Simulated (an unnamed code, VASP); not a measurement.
**Hf7Ta12N12O14 (amorphous HfO2 against TaN(100), 7.4 A): VASP beside the unnamed code**

Wanted: the spread between two codes on one cell, functional and k mesh. Of the first pair: The structure shown is the start of the unnamed-code relaxation below; VASP solves that cell, so the two are compared at the walk's first step.

Method: plane waves, with VASP 6.6.1 beside it; PBE, in the unnamed code.

### Step 1. The starting structure

The cell holds 90 atoms: 24 Ta, 24 N, 14 Hf and 28 O. Its edges and angles: a = 8.820 Å, b = 8.820 Å, c = 13.976 Å, α = 90.0°, β = 90.0°, γ = 90.0°. It derives from TaN (3 planes of rocksalt TaN(100)). A slab of 3 planes of rocksalt TaN(100) (starting lattice constant a = 4.41 A), 8.82 x 8.82 A in plane. 42 atoms (14 Hf, 28 O) packed at random between the slab and its periodic image at 8.5 g/cm^3 (a layer of 7.4 A) and pushed apart as soft spheres. Langevin MD at fixed cell with the MACE-MP-0b2 small potential (Batatia et al., arXiv:2401.00096), steps of 2 fs: 0.84 ps at 3200 K with the crystal held, 3200 to 1100 K in 2.4 ps with the crystal held, 1100 to 300 K in 1.2 ps with its inner planes held; soft walls kept the melt out of the crystal while it was held. Then all atoms and the cell's height relaxed. The structure's axis is c.

Structure file:

```cif
data_structure
_symmetry_space_group_name_H-M 'P 1'
_symmetry_Int_Tables_number 1
_cell_length_a 8.8200
_cell_length_b 8.8200
_cell_length_c 13.9759
_cell_angle_alpha 90.000
_cell_angle_beta 90.000
_cell_angle_gamma 90.000
_cell_volume 1087.22
loop_
_atom_site_label
_atom_site_type_symbol
_atom_site_fract_x
_atom_site_fract_y
_atom_site_fract_z
_atom_site_occupancy
Ta1 Ta 0.99022 0.01458 0.21010 1
Ta2 Ta 0.98944 0.26454 0.05566 1
Ta3 Ta 0.24676 0.05745 0.06892 1
Ta4 Ta 0.25237 0.25110 0.22580 1
Ta5 Ta 0.99230 0.24692 0.36319 1
Ta6 Ta 0.27867 0.00328 0.37354 1
Ta7 Ta 0.00243 0.51476 0.21995 1
Ta8 Ta 0.98186 0.74105 0.06295 1
Ta9 Ta 0.24971 0.45399 0.06840 1
Ta10 Ta 0.26143 0.74821 0.20102 1
Ta11 Ta 0.98887 0.74518 0.36199 1
Ta12 Ta 0.24814 0.53751 0.38090 1
Ta13 Ta 0.48988 0.01217 0.21405 1
Ta14 Ta 0.51820 0.25469 0.06362 1
Ta15 Ta 0.76684 0.00630 0.06007 1
Ta16 Ta 0.75012 0.24226 0.21900 1
Ta17 Ta 0.50910 0.23800 0.36537 1
Ta18 Ta 0.76298 0.00855 0.36542 1
Ta19 Ta 0.50273 0.51652 0.20567 1
Ta20 Ta 0.48550 0.78605 0.05278 1
Ta21 Ta 0.72977 0.52803 0.06378 1
Ta22 Ta 0.75986 0.74505 0.21338 1
Ta23 Ta 0.49556 0.75320 0.35671 1
Ta24 Ta 0.74556 0.51510 0.37031 1
N25 N 0.24067 0.99887 0.22042 1
N26 N 0.19368 0.24287 0.98536 1
N27 N 0.00375 0.00314 0.05249 1
N28 N 0.99888 0.26515 0.21022 1
N29 N 0.25622 0.26672 0.38596 1
N30 N 0.01230 0.99783 0.36858 1
N31 N 0.25032 0.50163 0.22144 1
N32 N 0.24119 0.71003 0.04980 1
N33 N 0.99187 0.50371 0.06456 1
N34 N 0.01217 0.76497 0.21121 1
N35 N 0.28859 0.76126 0.42908 1
N36 N 0.99828 0.49807 0.37294 1
N37 N 0.73926 0.99454 0.21278 1
N38 N 0.75260 0.26672 0.05973 1
N39 N 0.50293 0.01621 0.06119 1
N40 N 0.50492 0.26485 0.21685 1
N41 N 0.75251 0.25788 0.37830 1
N42 N 0.52158 0.99484 0.41043 1
N43 N 0.75214 0.49197 0.21832 1
N44 N 0.73872 0.77018 0.05388 1
N45 N 0.47713 0.49749 0.02817 1
N46 N 0.50825 0.76516 0.20658 1
N47 N 0.74351 0.75548 0.37458 1
N48 N 0.49916 0.50583 0.36646 1
Hf49 Hf 0.87647 0.52085 0.82676 1
Hf50 Hf 0.23467 0.80132 0.91251 1
Hf51 Hf 0.67039 0.14738 0.80621 1
Hf52 Hf 0.24890 0.27005 0.54428 1
Hf53 Hf 0.25781 0.51898 0.70259 1
Hf54 Hf 0.60745 0.40160 0.62572 1
Hf55 Hf 0.12508 0.21584 0.83029 1
Hf56 Hf 0.79668 0.75433 0.59394 1
Hf57 Hf 0.55627 0.03477 0.57043 1
Hf58 Hf 0.92117 0.89390 0.80947 1
Hf59 Hf 0.49412 0.78884 0.75583 1
Hf60 Hf 0.49688 0.46073 0.86808 1
Hf61 Hf 0.18247 0.81079 0.55859 1
Hf62 Hf 0.93471 0.11813 0.62113 1
O63 O 0.31696 0.62876 0.83591 1
O64 O 0.72323 0.54366 0.53689 1
O65 O 0.01548 0.24082 0.51224 1
O66 O 0.23238 0.51287 0.54048 1
O67 O 0.54407 0.24177 0.90982 1
O68 O 0.69793 0.56112 0.91658 1
O69 O 0.03357 0.52370 0.72599 1
O70 O 0.71257 0.19306 0.63475 1
O71 O 0.99870 0.71639 0.89669 1
O72 O 0.52610 0.02338 0.72719 1
O73 O 0.57416 0.81229 0.60663 1
O74 O 0.29837 0.35666 0.81494 1
O75 O 0.78151 0.97378 0.52523 1
O76 O 0.13073 0.21584 0.67687 1
O77 O 0.39048 0.34314 0.65116 1
O78 O 0.98629 0.72569 0.51101 1
O79 O 0.70115 0.37866 0.76960 1
O80 O 0.95420 0.33806 0.89647 1
O81 O 0.98804 0.89568 0.65862 1
O82 O 0.28940 0.02393 0.53828 1
O83 O 0.77028 0.73839 0.74493 1
O84 O 0.29105 0.75529 0.67770 1
O85 O 0.51460 0.56412 0.72237 1
O86 O 0.13997 0.98120 0.83905 1
O87 O 0.90016 0.12259 0.76787 1
O88 O 0.47065 0.84025 0.89779 1
O89 O 0.50586 0.25563 0.51294 1
O90 O 0.76756 0.98957 0.90227 1
```

### Step 2. The unnamed code: relaxation, PBE

The unnamed code runs on its default PAW (the set named soft_2) files.

The two programs are compared at the cell with which this relaxation starts, whose forces are those of its first step.

The input, input.yaml:

```yaml
crystal:
  lattice:
    - [8.82, 0.0, 0.0]
    - [0.0, 8.82, 0.0]
    - [0.0, 0.0, 13.9759]
  atoms:
    - { symbol: Ta, position: [0.99022, 0.01458, 0.2101] }
    - { symbol: "N", position: [0.24067, 0.99887, 0.22042] }
    - { symbol: Ta, position: [0.98945, 0.26454, 0.05566] }
    - { symbol: "N", position: [0.19369, 0.24287, 0.98536] }
    - { symbol: Ta, position: [0.24676, 0.05745, 0.06892] }
    - { symbol: "N", position: [0.00375, 0.00314, 0.05249] }
    - { symbol: Ta, position: [0.25237, 0.2511, 0.2258] }
    - { symbol: "N", position: [0.99888, 0.26515, 0.21022] }
    - { symbol: Ta, position: [0.9923, 0.24692, 0.36319] }
    - { symbol: "N", position: [0.25623, 0.26672, 0.38596] }
    - { symbol: Ta, position: [0.27867, 0.00328, 0.37354] }
    - { symbol: "N", position: [0.0123, 0.99783, 0.36858] }
    - { symbol: Ta, position: [0.00243, 0.51476, 0.21995] }
    - { symbol: "N", position: [0.25032, 0.50163, 0.22144] }
    - { symbol: Ta, position: [0.98186, 0.74105, 0.06295] }
    - { symbol: "N", position: [0.24119, 0.71003, 0.0498] }
    - { symbol: Ta, position: [0.24971, 0.45399, 0.0684] }
    - { symbol: "N", position: [0.99187, 0.50371, 0.06456] }
    - { symbol: Ta, position: [0.26143, 0.74821, 0.20102] }
    - { symbol: "N", position: [0.01216, 0.76497, 0.21121] }
    - { symbol: Ta, position: [0.98887, 0.74518, 0.36199] }
    - { symbol: "N", position: [0.28859, 0.76126, 0.42908] }
    - { symbol: Ta, position: [0.24814, 0.5375, 0.3809] }
    - { symbol: "N", position: [0.99828, 0.49807, 0.37294] }
    - { symbol: Ta, position: [0.48987, 0.01217, 0.21405] }
    - { symbol: "N", position: [0.73926, 0.99454, 0.21278] }
    - { symbol: Ta, position: [0.5182, 0.25469, 0.06362] }
    - { symbol: "N", position: [0.7526, 0.26672, 0.05973] }
    - { symbol: Ta, position: [0.76684, 0.0063, 0.06007] }
    - { symbol: "N", position: [0.50293, 0.01621, 0.06119] }
    - { symbol: Ta, position: [0.75013, 0.24226, 0.219] }
    - { symbol: "N", position: [0.50492, 0.26485, 0.21685] }
    - { symbol: Ta, position: [0.5091, 0.23801, 0.36537] }
    - { symbol: "N", position: [0.75251, 0.25788, 0.3783] }
    - { symbol: Ta, position: [0.76298, 0.00855, 0.36542] }
    - { symbol: "N", position: [0.52158, 0.99484, 0.41043] }
    - { symbol: Ta, position: [0.50273, 0.51652, 0.20567] }
    - { symbol: "N", position: [0.75214, 0.49197, 0.21832] }
    - { symbol: Ta, position: [0.4855, 0.78606, 0.05278] }
    - { symbol: "N", position: [0.73872, 0.77018, 0.05388] }
    - { symbol: Ta, position: [0.72977, 0.52803, 0.06378] }
    - { symbol: "N", position: [0.47713, 0.49749, 0.02817] }
    - { symbol: Ta, position: [0.75986, 0.74505, 0.21338] }
    - { symbol: "N", position: [0.50825, 0.76516, 0.20658] }
    - { symbol: Ta, position: [0.49556, 0.7532, 0.35671] }
    - { symbol: "N", position: [0.74352, 0.75548, 0.37458] }
    - { symbol: Ta, position: [0.74556, 0.5151, 0.37031] }
    - { symbol: "N", position: [0.49916, 0.50583, 0.36646] }
    - { symbol: Hf, position: [0.87647, 0.52085, 0.82676] }
    - { symbol: Hf, position: [0.23467, 0.80132, 0.91251] }
    - { symbol: Hf, position: [0.67039, 0.14738, 0.80621] }
    - { symbol: Hf, position: [0.2489, 0.27004, 0.54428] }
    - { symbol: Hf, position: [0.25781, 0.51898, 0.70259] }
    - { symbol: Hf, position: [0.60745, 0.4016, 0.62572] }
    - { symbol: Hf, position: [0.12508, 0.21584, 0.83029] }
    - { symbol: Hf, position: [0.79668, 0.75433, 0.59394] }
    - { symbol: Hf, position: [0.55627, 0.03477, 0.57043] }
    - { symbol: Hf, position: [0.92117, 0.8939, 0.80947] }
    - { symbol: Hf, position: [0.49412, 0.78884, 0.75583] }
    - { symbol: Hf, position: [0.49688, 0.46072, 0.86808] }
    - { symbol: Hf, position: [0.18247, 0.81079, 0.55859] }
    - { symbol: Hf, position: [0.93471, 0.11813, 0.62113] }
    - { symbol: O, position: [0.31696, 0.62876, 0.83591] }
    - { symbol: O, position: [0.72323, 0.54366, 0.53689] }
    - { symbol: O, position: [0.01548, 0.24082, 0.51224] }
    - { symbol: O, position: [0.23238, 0.51287, 0.54048] }
    - { symbol: O, position: [0.54407, 0.24177, 0.90982] }
    - { symbol: O, position: [0.69793, 0.56112, 0.91658] }
    - { symbol: O, position: [0.03357, 0.5237, 0.72599] }
    - { symbol: O, position: [0.71257, 0.19306, 0.63475] }
    - { symbol: O, position: [0.9987, 0.71639, 0.89669] }
    - { symbol: O, position: [0.5261, 0.02338, 0.72719] }
    - { symbol: O, position: [0.57416, 0.81229, 0.60663] }
    - { symbol: O, position: [0.29837, 0.35666, 0.81494] }
    - { symbol: O, position: [0.78151, 0.97377, 0.52523] }
    - { symbol: O, position: [0.13072, 0.21584, 0.67687] }
    - { symbol: O, position: [0.39048, 0.34314, 0.65116] }
    - { symbol: O, position: [0.98629, 0.72569, 0.51101] }
    - { symbol: O, position: [0.70114, 0.37866, 0.7696] }
    - { symbol: O, position: [0.95419, 0.33806, 0.89647] }
    - { symbol: O, position: [0.98804, 0.89568, 0.65862] }
    - { symbol: O, position: [0.2894, 0.02393, 0.53828] }
    - { symbol: O, position: [0.77028, 0.73839, 0.74493] }
    - { symbol: O, position: [0.29106, 0.7553, 0.6777] }
    - { symbol: O, position: [0.5146, 0.56411, 0.72237] }
    - { symbol: O, position: [0.13997, 0.9812, 0.83905] }
    - { symbol: O, position: [0.90016, 0.12259, 0.76787] }
    - { symbol: O, position: [0.47065, 0.84025, 0.89779] }
    - { symbol: O, position: [0.50586, 0.25564, 0.51294] }
    - { symbol: O, position: [0.76756, 0.98957, 0.90227] }
kpoints:
  mp_grid: { grid: [2, 2, 1] }
hamiltonian:
  xc: pbe
scf:
  occupations: { method: fermi_dirac, width: 0.1 }
output:
  forces: true
relax:
  f_tol: 0.04
  max_steps: 250
  cell: { fix: [a, b, alpha, beta, gamma] }
```

Launch:

```
> dft run input.yaml --threads 4 --pin off --max-ram 8192MiB --backend cpu --events-out ev --progress --plain --runs-dir out
```

Numbers of over 12 decimals in the logs are rounded to 6 here.

Output:

```text
Engine: dft, aarch64-unknown-linux-gnu
Pseudopotentials: kind: paw
Pseudopotential: Ta, paw, valence charge 13, recommended cutoff 420 eV (normal), Ta.paw
Pseudopotential: N, paw, valence charge 5, recommended cutoff 420 eV (normal), N.paw
Pseudopotential: Hf, paw, valence charge 26, recommended cutoff 420 eV (normal), Hf.paw
Pseudopotential: O, paw, valence charge 6, recommended cutoff 420 eV (normal), O.paw
Functional definition: PBE
  parameter kappa = 0.804
  parameter beta = 0.066725
  exchange = pbe_x(kappa = kappa, mu = beta*pi^2/3)
  correlation = pbe_c(beta = beta)
Crystal: 90 atoms, lattice volume = 1087.219 Å³
Basis set: ecut = 420 eV, 21207 PW (Γ), exchange–correlation on 120×120×192 points (8 copies of the dense FFT grid, shifted against one another)
Bands: 579, of which v1, the nominal top of the filled ones, is band 482 counted from 1 (481 counted from 0)
Symmetry: 1 space group operations
Space group: P1 (ITA 1), of the structure as read, at distance tolerance 1.0e-4 Å
k-points: 4
Non-local potential: Ta, projectors of the file, l = 0: 3, l = 1: 2, l = 2: 2, l = 3: 1
Non-local potential: N, projectors of the file, l = 0: 2, l = 1: 2, l = 2: 1
Non-local potential: Hf, projectors of the file, l = 0: 3, l = 1: 2, l = 2: 2, l = 3: 3
Non-local potential: O, projectors of the file, l = 0: 2, l = 1: 2, l = 2: 1
PAW form: soft (Blöchl's): semilocal exchange-correlation on the pseudo side does not see the compensation charge
PAW one-centre angular grid: Ta, 590 points (default); XC on 64 Gauss nodes
PAW one-centre angular grid: N, 110 points (default); XC on 64 Gauss nodes
PAW one-centre angular grid: Hf, 590 points (default); XC on 64 Gauss nodes
PAW one-centre angular grid: O, 110 points (default); XC on 64 Gauss nodes
Initial density: superposition of atomic densities (neutral atoms: chi_scale 0, normalization atom), corrected by the library's trained network
Initial wavefunctions: pseudopotential atomic-orbital guess
Functional: x = pbe(κ = 0.804, μ = 0.219515), c = pbe(β = 0.066725)
SCF iter   1: F=—  HF=-483678.612032 eV  |F-HF|=—  |Δ(HF+E_count)|=         —  Δρ=8.77e-3  dr2=2.52e0  ethr=1.77e-3  ⟨swp⟩=5.5  Hψ=8698  notcnv=0  defer=14
preconditioner: auto → LDOS  [metal: Δε(μ)=0.033 eV  Ē_g=12.021 eV  σ=0.100 eV  W_gap=0.08  n_scr=350 (ndim 8)  ℏωp=28.9 eV  f_vac=0.048  D(μ)=23.58/eV (n_scr^D=140)  β→1.0]
SCF iter   2: F=—  HF=-483678.447842 eV  |F-HF|=—  |Δ(HF+E_count)|=   1.64e-1  Δρ=5.88e-3  dr2=5.27e-1  ethr=2.61e-4  ⟨swp⟩=2.0  Hψ=3660  notcnv=0  defer=66
SCF iter   3: F=—  HF=-483678.383078 eV  |F-HF|=—  |Δ(HF+E_count)|=   6.48e-2  Δρ=3.96e-3  dr2=1.80e-1  ethr=5.47e-5  ⟨swp⟩=2.0  Hψ=3975  notcnv=0  defer=66
SCF iter   4: F=—  HF=-483678.345901 eV  |F-HF|=—  |Δ(HF+E_count)|=   3.72e-2  Δρ=7.94e-4  dr2=1.27e-2  ethr=1.87e-5  ⟨swp⟩=2.0  Hψ=3476  notcnv=0  defer=66
SCF iter   5: F=—  HF=-483678.344358 eV  |F-HF|=—  |Δ(HF+E_count)|=   1.54e-3  Δρ=3.11e-4  dr2=1.41e-3  ethr=1.32e-6  ⟨swp⟩=2.0  Hψ=3573  notcnv=0  defer=66
SCF iter   6: F=—  HF=-483678.344288 eV  |F-HF|=—  |Δ(HF+E_count)|=   7.03e-5  Δρ=1.16e-4  dr2=1.76e-4  ethr=1.46e-7  ⟨swp⟩=2.0  Hψ=3574  notcnv=0  defer=66
SCF iter   7: F=—  HF=-483678.344275 eV  |F-HF|=—  |Δ(HF+E_count)|=   1.25e-5  Δρ=4.67e-5  dr2=3.28e-5  ethr=1.83e-8  ⟨swp⟩=2.0  Hψ=3584  notcnv=0  defer=66
SCF iter   8: F=—  HF=-483678.344504 eV  |F-HF|=—  |Δ(HF+E_count)|=   2.29e-4  Δρ=2.52e-5  dr2=9.04e-6  ethr=3.40e-9  ⟨swp⟩=2.0  Hψ=4311  notcnv=0  defer=65
SCF iter   9: F=—  HF=-483678.344504 eV  |F-HF|=—  |Δ(HF+E_count)|=   4.19e-7  Δρ=1.34e-5  dr2=2.75e-6  ethr=9.38e-10  ⟨swp⟩=2.0  Hψ=3578  notcnv=0  defer=65
SCF iter  10: F=—  HF=-483678.344504 eV  |F-HF|=—  |Δ(HF+E_count)|=   2.29e-8  Δρ=8.00e-6  dr2=8.65e-7  ethr=2.85e-10  ⟨swp⟩=2.0  Hψ=3581  notcnv=0  defer=65
SCF iter  11: F=—  HF=-483678.344504 eV  |F-HF|=—  |Δ(HF+E_count)|=   3.54e-8  Δρ=3.86e-6  dr2=1.98e-7  ethr=8.97e-11  ⟨swp⟩=2.0  Hψ=3578  notcnv=0  defer=65
[...]
P = ⅓ Tr σ = -4.6848 GPa (-46.848 kbar)
--- Relaxed structure (36 steps of the walk, 31 accepted, 3 SCFs on fresh bases) ---
  F+E_penalty+E_count = -483682.24328520 eV   max|allowed force component| = 3.763e-2 eV/Å   (the final SCF, on the basis selected at the relaxed cell)
  cell:  # Å, volume = 1125.1637 Å³
    - [8.82, 0, 0]
    - [0, 8.82, 0]
    - [0, 0, 14.463672]
  atoms:
    - { symbol: Ta, position: [0.999431, 0.00890505, 0.205096] }
    - { symbol: N, position: [0.247067, 1.009888, 0.217158] }
    - { symbol: Ta, position: [1.013613, 0.259135, 0.061304] }
    - { symbol: N, position: [0.249681, 0.251451, 0.996234] }
    - { symbol: Ta, position: [0.249315, 0.032101, 0.064321] }
    - { symbol: N, position: [0.00303993, 0.011093, 0.046843] }
    - { symbol: Ta, position: [0.248638, 0.257750, 0.206098] }
    - { symbol: N, position: [0.999028, 0.257513, 0.212135] }
    - { symbol: Ta, position: [0.982635, 0.258586, 0.362961] }
    - { symbol: N, position: [0.247220, 0.265217, 0.366483] }
    - { symbol: Ta, position: [0.254563, -0.014024, 0.368315] }
    - { symbol: N, position: [0.0076707, 1.005831, 0.360851] }
    - { symbol: Ta, position: [-0.000857296, 0.508459, 0.206025] }
    - { symbol: N, position: [0.248180, 0.509145, 0.210656] }
    - { symbol: Ta, position: [0.979183, 0.760316, 0.061295] }
    - { symbol: N, position: [0.244434, 0.764836, 0.063489] }
    - { symbol: Ta, position: [0.241744, 0.487527, 0.059522] }
    - { symbol: N, position: [0.990163, 0.510004, 0.045395] }
    - { symbol: Ta, position: [0.248510, 0.763674, 0.219081] }
    - { symbol: N, position: [0.000773707, 0.759361, 0.213069] }
    - { symbol: Ta, position: [1.019374, 0.754475, 0.363983] }
    - { symbol: N, position: [0.272067, 0.749713, 0.428543] }
    - { symbol: Ta, position: [0.249920, 0.531914, 0.356616] }
    - { symbol: N, position: [1.002650, 0.505513, 0.364572] }
    - { symbol: Ta, position: [0.497478, 0.020704, 0.225797] }
    - { symbol: N, position: [0.745066, 1.010546, 0.208173] }
    - { symbol: Ta, position: [0.480183, 0.256905, 0.060699] }
    - { symbol: N, position: [0.752678, 0.262245, 0.071054] }
[...]
- { symbol: Ta, position: [0.504139, 0.766477, 0.064793] }
    - { symbol: N, position: [0.738163, 0.762620, 0.040704] }
    - { symbol: Ta, position: [0.742295, 0.520656, 0.061017] }
    - { symbol: N, position: [0.490811, 0.513039, 0.043385] }
    - { symbol: Ta, position: [0.751631, 0.759577, 0.199821] }
    - { symbol: N, position: [0.506524, 0.773522, 0.212669] }
    - { symbol: Ta, position: [0.482731, 0.753863, 0.355702] }
    - { symbol: N, position: [0.754898, 0.755077, 0.353212] }
    - { symbol: Ta, position: [0.752724, 0.494111, 0.355139] }
    - { symbol: N, position: [0.501692, 0.508317, 0.359482] }
    - { symbol: Hf, position: [0.920265, 0.491172, 0.860844] }
    - { symbol: Hf, position: [0.230965, 0.797377, 0.913745] }
    - { symbol: Hf, position: [0.675694, 0.154534, 0.828892] }
    - { symbol: Hf, position: [0.243170, 0.277584, 0.539712] }
    - { symbol: Hf, position: [0.253592, 0.495912, 0.703980] }
    - { symbol: Hf, position: [0.622545, 0.406436, 0.651938] }
    - { symbol: Hf, position: [0.188729, 0.183403, 0.865361] }
    - { symbol: Hf, position: [0.793572, 0.770374, 0.586473] }
    - { symbol: Hf, position: [0.552972, 0.047795, 0.531345] }
    - { symbol: Hf, position: [0.919467, 0.889753, 0.802498] }
    - { symbol: Hf, position: [0.511775, 0.801914, 0.741468] }
    - { symbol: Hf, position: [0.475728, 0.490869, 0.889407] }
    - { symbol: Hf, position: [0.190309, 0.788925, 0.561838] }
    - { symbol: Hf, position: [0.932156, 0.126166, 0.617424] }
    - { symbol: O, position: [0.250359, 0.558094, 0.922054] }
    - { symbol: O, position: [0.717620, 0.557573, 0.568434] }
    - { symbol: O, position: [0.015876, 0.232454, 0.501043] }
    - { symbol: O, position: [0.212974, 0.514806, 0.561414] }
    - { symbol: O, position: [0.542419, 0.266656, 0.919438] }
    - { symbol: O, position: [0.715518, 0.530823, 0.917157] }
    - { symbol: O, position: [0.040281, 0.542757, 0.749708] }
    - { symbol: O, position: [0.706422, 0.201982, 0.609668] }
    - { symbol: O, position: [0.987263, 0.730210, 0.904320] }
    - { symbol: O, position: [0.524608, 0.026341, 0.766361] }
    - { symbol: O, position: [0.561351, 0.843614, 0.601649] }
    - { symbol: O, position: [0.314214, 0.349091, 0.812569] }
    - { symbol: O, position: [0.780588, 0.975708, 0.510096] }
    - { symbol: O, position: [0.120284, 0.240197, 0.663560] }
[...]
- { symbol: O, position: [0.141456, 0.957583, 0.822854] }
    - { symbol: O, position: [0.869439, 0.098133, 0.753741] }
    - { symbol: O, position: [0.458739, 0.758442, 0.883567] }
    - { symbol: O, position: [0.470288, 0.257872, 0.496297] }
    - { symbol: O, position: [0.775269, 0.992513, 0.905687] }
```

Elapsed: 72 min, on 4 threads of Arm Neoverse V1, shared host; peak memory 4 GiB.

[end of part 1 of 2]

[Lines on the potential files, build, host, timing and source positions are cut from VASP's logs without a mark.]

[Logs are printed without paths, hosts, clocks, repeated set-up lines and the standing remarks that a program may print on its own settings, such as how far it seeks lower states.]

[Hosts, paths, dates, database ids (printed as entryN), source tags and the programs' standing remarks are cut or masked in the printed files.]

[VASP runs that did not converge can be left out without a line of their own.]
